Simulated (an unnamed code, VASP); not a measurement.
# Sc (hcp) in two plane-wave programs, part 2 of 2

Wanted: the spread between two codes on one cell, functional and k mesh. The cell is taken from a series of runs on this material, whose earlier steps may have relaxed, scaled, displaced or heated it; both programs get it as it stands.

VASP 6.6.1 and the unnamed code.

So far. Step 2 (VASP: single point, B3LYP): The run ends at a pressure of 3.68 GPa.

## (3) the unnamed code: single point, B3LYP

Level of this step: the unnamed code beside VASP: Kohn-Sham DFT, plane waves, B3LYP (unnamed code).

The unnamed code runs on its PAW soft_1 files.

The same cell, functional (in two slightly different forms), mesh and smearing now go to the unnamed code.

The input, input.yaml:

```yaml
crystal:
  lattice:
    - [3.2774182733, 0.0, 0.0]
    - [-1.6387091367, 2.8383274835, 0.0]
    - [0.0, 0.0, 5.0847766282]
  atoms:
    - { symbol: Sc, position: [0.3333333333, 0.6666666667, 0.25] }
    - { symbol: Sc, position: [0.6666666667, 0.3333333333, 0.75] }
basis:
  ecutwfc: 420
  xc_grid: 2
hamiltonian:
  xc: b3lyp
  pseudopotentials: { kind: paw, paw: { folder: soft_1 } }
kpoints:
  mp_grid: { grid: [8, 8, 5] }
scf:
  occupations: { method: fermi_dirac, width: 0.05 }
  max_iter: 150
output:
  forces: true
  stress: true
checkpoint:
  write: "../Sc.b3lyp.run"
  compress: false
  write_wavefunctions: false
  write_every: 100000
```

Started as:

```sh
$ dft run input.yaml --threads 8 --pin off --max-ram 13189MiB --backend cpu --events-out ev --progress --plain --runs-dir out
```

Numbers of over 12 decimals in the logs are rounded to 6 here.

Log:

```text
Warning: output.stress: scf.convergence.dr2_threshold = 1e-7 eV (the SCF's general default) is looser than the 2e-10 eV advised for a printed stress (1e-10 eV for each atom of the cell: 2). What an SCF threshold leaves in a stress goes as its square root, and in the free energy as the threshold itself, and one threshold admits the most on a small cell: [figures from the program's tests cut] Set scf.convergence.dr2_threshold to 2e-10 eV or tighter. The threshold is an SCF's pass mark: one that does not reach it within its budget of iterations ends unconverged, or closes short of it on a stop that the run arms, and scf.convergence.dr2_threshold's page says what that costs each kind of run
Warning: output.stress: scf.exx.energy_threshold = 1e-6 eV is looser than the 2e-8 eV advised for a stress under a hybrid functional (1e-8 eV for each atom of the cell: 2). Every SCF of the exchange loop can meet its threshold on dr2 while the loop round them stops early: no threshold on dr2 bounds what that leaves in the stress. Set scf.exx.energy_threshold to 2e-8 eV or tighter. The threshold is the loop's pass mark: a loop that does not reach it within its budget of cycles ends unconverged, and scf.exx.energy_threshold's page has the law
Engine: dft, aarch64-unknown-linux-gnu
Pseudopotentials: kind: paw
Pseudopotential: Sc, paw, valence charge 11, recommended cutoff 420 eV (normal), soft_1/Sc.paw
Functional definition: B3LYP
  parameter a0 = 0.2
  parameter ax = 0.72
  parameter ac = 0.81
  exchange = (1 - a0 - ax)*slater_x + ax*b88_x + a0*exact_x
  correlation = (1 - ac)*vwn_rpa_c + ac*lyp_c
Crystal: 2 atoms, lattice volume = 47.301 Å³
Basis set: ecut = 420 eV, 953 PW (Γ), exchange–correlation on 48×48×72 points (8 copies of the dense FFT grid, shifted against one another)
Bands: 15, of which v1, the nominal top of the filled ones, is band 11 counted from 1 (10 counted from 0)
Symmetry: 24 space group operations
Space group: P63/mmc (ITA 194), of the structure as read, at distance tolerance 3.6e-5 Å
k-points: 30 of 320
Non-local potential: Sc, projectors of the file, l = 0: 3, l = 1: 2, l = 2: 3, l = 3: 1
PAW form: soft (Blöchl's): semilocal exchange-correlation on the pseudo side does not see the compensation charge
PAW frozen core: Sc, regenerated for the run's functional, and the local potential with it (the file was generated under x = pbe(κ = 0.804, μ = 0.219515), c = pbe(β = 0.066725))
PAW one-centre angular grid: Sc, 590 points (default); XC on 64 Gauss nodes
Initial density: superposition of atomic densities (chi_scale 0.1, normalization cell)
Initial wavefunctions: pseudopotential atomic-orbital guess
Functional: x = 0.1 slater + 0.9 b88, c = 0.19 vwn_rpa + 0.81 lyp, warm-up for x = 0.08 slater + 0.72 b88 + 0.2 exact, c = 0.19 vwn_rpa + 0.81 lyp
iter 1 solved again at ethr=6.51e-4 eV; its pass at ethr=1.00e-1 eV (dr2=1.43e-1 eV) is discarded
SCF iter   1: F=—  HF=-4281.355788 eV  |F-HF|=—  |Δ(HF+E_count)|=         —  Δρ=1.60e-2  dr2=1.50e-1  ethr=6.51e-4  ⟨swp⟩=3.3  Hψ=2372  notcnv=0
preconditioner: auto → none  [metal: Δε(μ)=0.018 eV  Ē_g=2.542 eV  σ=0.050 eV  W_gap=0.09  n_scr=8 (ndim 8)  ℏωp=13.2 eV  f_vac=0.000  D(μ)=5.11/eV (n_scr^D=66)  sad-step TF]
SCF iter   2: F=—  HF=-4281.332315 eV  |F-HF|=—  |Δ(HF+E_count)|=   2.35e-2  Δρ=1.03e-2  dr2=6.63e-2  ethr=6.51e-4  ⟨swp⟩=2.1  Hψ=904  notcnv=0
iter 3 solved again at ethr=5.91e-6 eV; its pass at ethr=3.02e-4 eV (dr2=1.30e-3 eV) is discarded
SCF iter   3: F=—  HF=-4281.328544 eV  |F-HF|=—  |Δ(HF+E_count)|=   3.77e-3  Δρ=1.70e-3  dr2=1.35e-3  ethr=5.91e-6  ⟨swp⟩=2.5  Hψ=2065  notcnv=0
SCF iter   4: F=—  HF=-4281.328380 eV  |F-HF|=—  |Δ(HF+E_count)|=   1.63e-4  Δρ=4.50e-4  dr2=1.26e-4  ethr=5.91e-6  ⟨swp⟩=3.9  Hψ=1246  notcnv=0
SCF iter   5: F=—  HF=-4281.328391 eV  |F-HF|=—  |Δ(HF+E_count)|=   1.07e-5  Δρ=1.26e-4  dr2=1.02e-5  ethr=5.74e-7  ⟨swp⟩=3.3  Hψ=915  notcnv=0
SCF iter   6: F=—  HF=-4281.328392 eV  |F-HF|=—  |Δ(HF+E_count)|=   1.28e-6  Δρ=1.23e-5  dr2=8.02e-8  ethr=4.64e-8  ⟨swp⟩=2.0  Hψ=1783  notcnv=0
SCF iter   7: F=—  HF=-4281.328392 eV  |F-HF|=—  |Δ(HF+E_count)|=   2.57e-8  Δρ=3.86e-6  dr2=8.86e-9  ethr=3.65e-10  ⟨swp⟩=4.9  Hψ=1066  notcnv=0
SCF iter   8: F=-4281.328392 eV  HF=-4281.328392 eV  |F-HF|=7.28e-12  |Δ(HF+E_count)|=   1.02e-9  Δρ=3.34e-7  dr2=3.03e-11  ethr=4.03e-11  ⟨swp⟩=3.8  Hψ=970  notcnv=0
SCF 1 converged in 8 iterations: F = -4281.328392 eV  dr2 = 3.03e-11
  greatest PAW one-centre occupation: 0.998 electrons in one spin orbital (limit 2), on the Sc atom at site 1 (counted from 0), in its partial waves of l = 0
Initial density: handed on by an earlier stage of this run
Initial wavefunctions: those handed on with the density
Functional: x = 0.08 slater + 0.72 b88 + 0.2 exact, c = 0.19 vwn_rpa + 0.81 lyp
Frozen-core exchange: fock
[...]
eigensolver tolerance schedule calibrated: the retry pair's looser diagonalisation under-reported the residual by θ = 0.43 (0.16/decade); ethr = c·dr2/N_el runs at the constant in force after the calibration composes with the one it found (an armed cap, an earlier calibration), c = 3.8e-2
preconditioner: auto → none  [metal: Δε(μ)=0.065 eV  Ē_g=3.717 eV  σ=0.050 eV  W_gap=0.31  n_scr=8 (ndim 8)  ℏωp=13.2 eV  f_vac=0.000  D(μ)=2.73/eV (n_scr^D=22)]
[...]
SCF 2 converged in 5 iterations: F = -4282.497758 eV  dr2 = 5.19e-8
hybrid outer 1: dexx = +2.851e-2 eV, tail = 2.31e-2 eV
Frozen-core exchange: fock
[...]
preconditioner: auto → none  [metal: Δε(μ)=0.057 eV  Ē_g=3.666 eV  σ=0.050 eV  W_gap=0.27  n_scr=8 (ndim 8)  ℏωp=13.2 eV  f_vac=0.000  D(μ)=1.71/eV (n_scr^D=22)]
[...]
SCF 3 converged in 5 iterations: F = -4282.535276 eV  dr2 = 4.05e-9
  Residual-converged pass: ⟨swp⟩=3.0  Hψ=987  notcnv=0  max |occ|·‖R‖ = 2.4e-6 eV (tolerance 2.4e-6 eV)  dr2=4.08e-9  dr2_onsite=7.69e-10  max |Δocc| = 4.6e-10
hybrid outer 2: dexx = +4.019e-3 eV, tail = 3.56e-3 eV, Δε = 1.64e-1 eV (about 8.78e-2 eV left of the loop's levels)
Frozen-core exchange: fock
[...]
preconditioner: auto → none  [metal: Δε(μ)=0.089 eV  Ē_g=3.667 eV  σ=0.050 eV  W_gap=0.37  n_scr=8 (ndim 8)  ℏωp=13.2 eV  f_vac=0.000  D(μ)=1.37/eV (n_scr^D=8)]
[...]
SCF 4 stopped early in 5 iterations: F = -4282.543240 eV  dr2 = 8.69e-5
hybrid outer 3: dexx = +5.623e-3 eV, tail = inf eV, Δε = 2.06e-1 eV (about 4.85e-2 eV left of the loop's levels)
Frozen-core exchange: fock
[...]
preconditioner: auto → none  [insulator: Δε(μ)=0.229 eV  Ē_g=3.665 eV  σ=0.050 eV  W_gap=0.81  n_scr=8 (ndim 8)  ℏωp=13.2 eV  f_vac=0.000  D(μ)=0.75/eV (n_scr^D=2)]
[...]
SCF iter   3: F=—  HF=-4282.543579 eV  |F-HF|=—  |Δ(HF+E_count)|=   6.27e-6  Δρ=1.17e-5  dr2=2.96e-7  ethr=1.25e-9  ⟨swp⟩=3.8  Hψ=996  notcnv=0
SCF iter   4: F=—  HF=-4282.543579 eV  |F-HF|=—  |Δ(HF+E_count)|=   1.99e-8  Δρ=4.38e-6  dr2=2.41e-7  ethr=2.75e-10  ⟨swp⟩=3.0  Hψ=961  notcnv=0  defer=2
Mixer restart at iter 4: flushing history
SCF iter   5: F=—  HF=-4282.543580 eV  |F-HF|=—  |Δ(HF+E_count)|=   8.35e-7  Δρ=1.94e-6  dr2=4.16e-8  ethr=3.47e-11  ⟨swp⟩=4.5  Hψ=1452  notcnv=0  defer=2
SCF iter   6: F=—  HF=-4282.543580 eV  |F-HF|=—  |Δ(HF+E_count)|=   1.33e-7  Δρ=1.18e-6  dr2=9.18e-9  ethr=6.41e-12  ⟨swp⟩=4.4  Hψ=1081  notcnv=0
SCF iter   7: F=—  HF=-4282.543580 eV  |F-HF|=—  |Δ(HF+E_count)|=   3.46e-8  Δρ=1.77e-7  dr2=3.00e-10  ethr=2.18e-12  ⟨swp⟩=4.4  Hψ=1299  notcnv=0
SCF iter   8: F=—  HF=-4282.543580 eV  |F-HF|=—  |Δ(HF+E_count)|=  8.37e-10  Δρ=1.89e-7  dr2=2.91e-11  ethr=1.00e-12  ⟨swp⟩=3.3  Hψ=871  notcnv=0
SCF iter   9: F=-4282.543580 eV  HF=-4282.543580 eV  |F-HF|=9.09e-13  |Δ(HF+E_count)|=  3.18e-11  Δρ=8.24e-8  dr2=7.37e-12  ethr=1.00e-12  ⟨swp⟩=2.2  Hψ=796  notcnv=0
SCF 5 converged in 9 iterations: F = -4282.543580 eV  dr2 = 7.37e-12
  Residual-converged pass: ⟨swp⟩=4.1  Hψ=1212  notcnv=0  max |occ|·‖R‖ = 9.8e-9 eV (tolerance 1.0e-8 eV)  dr2=8.35e-12  dr2_onsite=5.08e-13  max |Δocc| = 1.0e-12
hybrid outer 4: dexx = +7.674e-5 eV, tail = inf eV, Δε = 4.63e-2 eV (about 9.88e-3 eV left of the loop's levels)
Frozen-core exchange: fock
SCF iter   1: F=—  HF=-4282.543580 eV  |F-HF|=—  |Δ(HF+E_count)|=         —  Δρ=4.78e-7  dr2=7.03e-11  ethr=6.06e-10  ⟨swp⟩=4.9  Hψ=1089  notcnv=0
preconditioner: auto → none  [insulator: Δε(μ)=0.230 eV  Ē_g=3.666 eV  σ=0.050 eV  W_gap=0.81  n_scr=8 (ndim 8)  ℏωp=13.2 eV  f_vac=0.000  D(μ)=0.71/eV (n_scr^D=2)]
SCF iter   2: F=-4282.543580 eV  HF=-4282.543580 eV  |F-HF|=2.73e-12  |Δ(HF+E_count)|=  6.18e-11  Δρ=1.78e-7  dr2=8.73e-12  ethr=1.00e-12  ⟨swp⟩=3.8  Hψ=957  notcnv=0
SCF 6 converged in 2 iterations: F = -4282.543580 eV  dr2 = 8.73e-12
  Residual-converged pass: ⟨swp⟩=2.0  Hψ=762  notcnv=0  max |occ|·‖R‖ = 2.1e-6 eV (tolerance 2.4e-6 eV)  dr2=8.86e-12  dr2_onsite=1.80e-12  max |Δocc| = 9.8e-14
hybrid outer 5: dexx = +6.690e-11 eV, tail = 2.59e-11 eV, Δε = 2.01e-5 eV (about 5.49e-6 eV left of the loop's levels), ΔF = 2.22e-16 eV/Å (tail 6.05e-17)
hybrid SCF converged: 5 outer / 26 inner (+8 warm-up), last move |dexx| = 6.69e-11 eV, tail = 2.59e-11 eV
Stability not checked: this state was not tested for a lower state beside it, because the functional holds exact exchange (a hybrid, or Hartree-Fock), whose exchange loop this test does not read (fock_operator; see scf.lower_state_search)
Free energy (F): -4282.543580 eV
Frozen-core exchange: fock
Harris-Foulkes:  -4282.543580 eV  (|F-HF|=2.73e-12)
Internal energy: -4282.536006 eV  (E = F + TS)
E sigma→0 (E₀):  -4282.539793 eV
Entropy (-TS):   -0.007574 eV (-3.787 meV/atom)
Fermi energy:    9.915359 eV
--- Per-component energies (eV) ---
  E_band       = -372.490802
  E_kinetic    = 412.702364
  E_local      = -1653.370592  (includes V_loc(G=0)·N_el)
  E_nonlocal   = 284.389243
  E_hartree    = 589.207012
  E_xc         = -138.995859
  E_vxc        = -170.026961  (∫ρ·V_xc dr)
  E_exx        = -60.099456  (= α·E_x^exact, valence–valence)
  E_paw        = -1963.709269  (= ΣΔE_a)
  E_vpaw       = -304.400026  (= ΣTr[D̂ρ^β])
  E_aug_tail   = 0.000068  (compensation charges beyond the density's cutoff)
  E_ewald      = -1752.482932
  E_core_change = -0.176586  (= ΣΔE_core)
  E_smearing   = -0.007574  (= −TS)
  E_closure    = -0.000000  (closes the sum)
  Σ components = -4282.543580   (vs F -4282.543580, Δ=0.00e0)
--- Forces (eV/Å), atoms counted from 1 ---
  atom   1  Sc    -0.00000000     0.00000000    -0.00000000
  atom   2  Sc     0.00000000    -0.00000000     0.00000000
  max |Σ_I F_I| component: 3.70e-17 eV/Å
--- Stress (GPa, compression-positive) ---
        3.273517      -0.000000       0.000000
       -0.000000       3.273517       0.000000
        0.000000       0.000000       4.632042
  P = ⅓ Tr σ = 3.7264 GPa (37.264 kbar)
--- Band table (eV; the first three rows and the last of 30) ---
  k-point 0: bands = [... 7 lower, -20.4349, 3.5556, 7.6979, 10.8143, 12.3302, 12.3302]
  k-point 1: bands = [... 7 lower, -20.4884, 3.8706, 7.2245, 10.8334, 12.2100, 12.2100]
  k-point 2: bands = [... 7 lower, -20.5115, 4.7588, 6.0255, 11.2168, 11.8733, 12.1647]
  k-point 29: bands = [... 7 lower, -20.5266, 8.7493, 8.8441, 9.6588, 10.0505, 10.6671]
  guard bands above this table: 2 of the run's 15 bands. The solve was not asked for them (output.publish_guard_bands: true or output.eigenvalues: true publishes all)
```

Run time: 13 s. Hardware: 8 threads of Arm Neoverse V2, shared host; peak memory 1.7 GiB.

The run ends at a pressure of 3.73 GPa.

## (4) Comparison

Known differences besides the potentials themselves: exact exchange at q = 0 is treated differently, which shows on coarse meshes; VASP keeps PBE cores, the unnamed code makes them for the functional; the cutoff is 420 eV in the unnamed code and 400 eV in VASP; VASP's log shows a relativistic correction to its local exchange, the unnamed code's none; VASP takes a coarser grid for exact exchange (PRECFOCK = Fast). Total energies have different zeros and are not compared.

Both answers:

```csv
quantity,unnamed code,VASP,difference
pressure (GPa),3.73,3.68,+0.04
```

## (5) What came out

```yaml
difference_in_pressure_single_point_b3lyp: 0.044 GPa
```

What this shows: The difference in pressure is 0.044 GPa (single point, B3LYP), within the 1 GPa picked in this series as the mark of a large difference. How closely two codes agree says nothing of how well the functional describes the real material.

[Lines on the potential files, build, host, timing and source positions are cut from VASP's logs without a mark.]

[Logs are printed without paths, hosts, clocks, repeated set-up lines and the standing remarks that a program may print on its own settings, such as how far it seeks lower states.]

[Hosts, paths, dates, database ids (printed as entryN), source tags and the programs' standing remarks are cut or masked in the printed files.]

[VASP runs that did not converge can be left out without a line of their own.]
